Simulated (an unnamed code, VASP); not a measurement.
# Ta2Al (P4_2/mnm): VASP beside the unnamed code, part 3 of 3

Wanted: the spread between two codes on one cell, functional and k mesh. Of the first pair: The structure shown is the start of the unnamed-code relaxation below; VASP solves that cell, so the two are compared at the walk's first step.

VASP 6.6.1 and the unnamed code.

So far. Step 3 (VASP: single point, PBE, start cell, pair 1): The run ends at a pressure of 2.23 GPa, with forces up to 0.037 eV/Å.

### 6. VASP: single point, PBE, relaxed cell, pair 2

Level of this step: PBE; plane waves and PAW (Ta_pv, Al) (VASP).

The same cell, functional, mesh and smearing now go to VASP, with its own data sets.

INCAR

```
SYSTEM = Ta2Al
PREC = Accurate
ENCUT = 500
EDIFF = 1E-06
NELM = 120
ISMEAR = -1
SIGMA = 0.05
LREAL = .FALSE.
ALGO = Normal
GGA = PE
NBANDS = 148
LASPH = .TRUE.
LORBIT = 11
LWAVE = .FALSE.
LCHARG = .FALSE.
ISIF = 2
GGA_COMPAT = .FALSE.
KPAR = 4
```

POSCAR

```
Ta2Al
1.0
    9.9431860236      0.0000000000      0.0000000000
    0.0000000000      9.9431860236      0.0000000000
    0.0000000000      0.0000000000      5.2180808027
Ta Al
20 10
Direct
    0.1021817208      0.8978182792      0.5000000000
    0.8978182792      0.1021817208      0.5000000000
    0.3978182792      0.3978182792      0.0000000000
    0.6021817208      0.6021817208      0.0000000000
    0.3707404364      0.9642416628      0.5000000000
    0.6292595636      0.0357583372      0.5000000000
    0.1292595636      0.4642416628      0.0000000000
    0.8707404364      0.5357583372      0.0000000000
    0.9642416628      0.3707404364      0.5000000000
    0.0357583372      0.6292595636      0.5000000000
    0.4642416628      0.1292595636      0.0000000000
    0.5357583372      0.8707404364      0.0000000000
    0.3185102099      0.6814897901      0.2482476941
    0.6814897901      0.3185102099      0.2482476941
    0.1814897901      0.1814897901      0.7482476941
    0.8185102099      0.8185102099      0.7482476941
    0.6814897901      0.3185102099      0.7517523059
    0.3185102099      0.6814897901      0.7517523059
    0.8185102099      0.8185102099      0.2517523059
    0.1814897901      0.1814897901      0.2517523059
    0.5000000000      0.5000000000      0.5000000000
    0.0000000000      0.0000000000      0.0000000000
    0.4335702146      0.2372978195      0.5000000000
    0.5664297854      0.7627021805      0.5000000000
    0.0664297854      0.7372978195      0.0000000000
    0.9335702146      0.2627021805      0.0000000000
    0.2372978195      0.4335702146      0.5000000000
    0.7627021805      0.5664297854      0.5000000000
    0.7372978195      0.0664297854      0.0000000000
    0.2627021805      0.9335702146      0.0000000000
```

KPOINTS

```
Automatic mesh
0
Gamma
4 4 8
0 0 0
```

The projector-augmented-wave data sets are Ta_pv and Al (PBE family, release 64).

Run with:

```
> mpirun -np 4 vasp_std
```

The program printed:

```text
[banner, memory and clock lines left out]
running    4 mpi-ranks, on    1 nodes
[...]
[... a notice as in an earlier step ...]

 LDA part: xc-table for (Slater+PW92), standard interpolation
 POSCAR, INCAR and KPOINTS ok, starting setup
[...]
entering main loop
       N       E                     dE             d eps       ncg     rms          rms(c)
DAV:   1     0.239986024029E+04    0.23999E+04   -0.12914E+05  8992   0.163E+03
DAV:   2    -0.147573051848E+03   -0.25474E+04   -0.24811E+04  9640   0.480E+02
DAV:   3    -0.288787877415E+03   -0.14121E+03   -0.13399E+03 11088   0.946E+01
DAV:   4    -0.294615247778E+03   -0.58274E+01   -0.56374E+01 10472   0.159E+01
[...]
DAV:  15    -0.281251104017E+03    0.34663E-05   -0.24555E-05 11296   0.190E-02    0.742E-03
DAV:  16    -0.281251102132E+03    0.18850E-05   -0.23807E-06  6856   0.568E-03    0.279E-03
DAV:  17    -0.281251102028E+03    0.10402E-06   -0.41084E-07  5480   0.174E-03
   1 F= -.28125110E+03 E0= -.28117973E+03  d E =-.142743E+00
```

Parts of OUTCAR (step 6):

```text
  Total        0.2234152      0.2234152      0.3894405      0.0000000      0.0000000      0.0000000
  in kB        0.6938431      0.6938431      1.2094551      0.0000000      0.0000000      0.0000000
  external PRESSURE =       0.8657138 kB  Pullay stress =       0.0000000 kB

 POSITION                                       TOTAL-FORCE (eV/Angst)
 -----------------------------------------------------------------------------------
      1.01601      8.92717      2.60904        -0.003692      0.003692     -0.000000
      8.92717      1.01601      2.60904         0.003692     -0.003692     -0.000000
      3.95558      3.95558      0.00000         0.003692      0.003692     -0.000000
      5.98760      5.98760      0.00000        -0.003692     -0.003692     -0.000000
      3.68634      9.58763      2.60904        -0.004075     -0.001018     -0.000000
      6.25684      0.35555      2.60904         0.004075      0.001018     -0.000000
      1.28525      4.61604      0.00000         0.004075     -0.001018     -0.000000
      8.65793      5.32714      0.00000        -0.004075      0.001018     -0.000000
      9.58763      3.68634      2.60904        -0.001018     -0.004075     -0.000000
      0.35555      6.25684      2.60904         0.001018      0.004075     -0.000000
      4.61604      1.28525      0.00000        -0.001018      0.004075     -0.000000
      5.32714      8.65793      0.00000         0.001018     -0.004075     -0.000000
      3.16701      6.77618      1.29538        -0.000635      0.000635      0.004468
      6.77618      3.16701      1.29538         0.000635     -0.000635      0.004468
[...]
-----------------------------------------------------------------------------------
    total drift:                               -0.000000     -0.000000     -0.000000

  FREE ENERGIE OF THE ION-ELECTRON SYSTEM (eV)
  ---------------------------------------------------
  free  energy   TOTEN  =      -281.2511020276 eV

  energy  without entropy=     -281.1083589932  energy(sigma->0) =     -281.17973051

[... 2 further parts left out ...]
[key lines of the parts left out:]
E-fermi :   6.4015
```

The run ends at a pressure of 0.09 GPa, with forces up to 0.0070 eV/Å.

### 7. Side by side

What differs besides the data sets and the points named for the pairs above, as far as they apply: the data sets hold 290 valence electrons in the unnamed code (on its default PAW (the set named soft_2) files) and 250 in VASP; the cutoff is 420 eV in the unnamed code and 500 eV in VASP; the unnamed code's pressure holds a Pulay correction, VASP's none. Total energies have different zeros and are not compared.

Compared:

```tsv
quantity	unnamed code	VASP	difference
pressure (GPa)	0.01	0.09	-0.08
```

The largest component of a force difference here is 6 meV/Å.

### 8. What came out

```yaml
r_m_s_force_difference_single_point_pbe_start_cell_pair_1: 3.1 meV/Å
difference_in_pressure_single_point_pbe_relaxed_cell_pair_2: -0.079 GPa
```

**Reading.** The r.m.s. force difference is 3.1 meV/Å (single point, PBE, start cell, pair 1), within the 12 meV/Å picked in this series as the mark of a large difference. The data sets hold unlike numbers of valence electrons (290 in the unnamed code and 250 in VASP), so part of the differences may come from the potentials. Such differences can come from data sets, numerical settings and the points named under the comparisons, not from the functional's error against experiment.

[Lines on the potential files, build, host, timing and source positions are cut from VASP's logs without a mark.]

[Logs are printed without paths, hosts, clocks, repeated set-up lines and the standing remarks that a program may print on its own settings, such as how far it seeks lower states.]

[Hosts, paths, dates, database ids (printed as entryN), source tags and the programs' standing remarks are cut or masked in the printed files.]

[VASP runs that did not converge can be left out without a line of their own.]
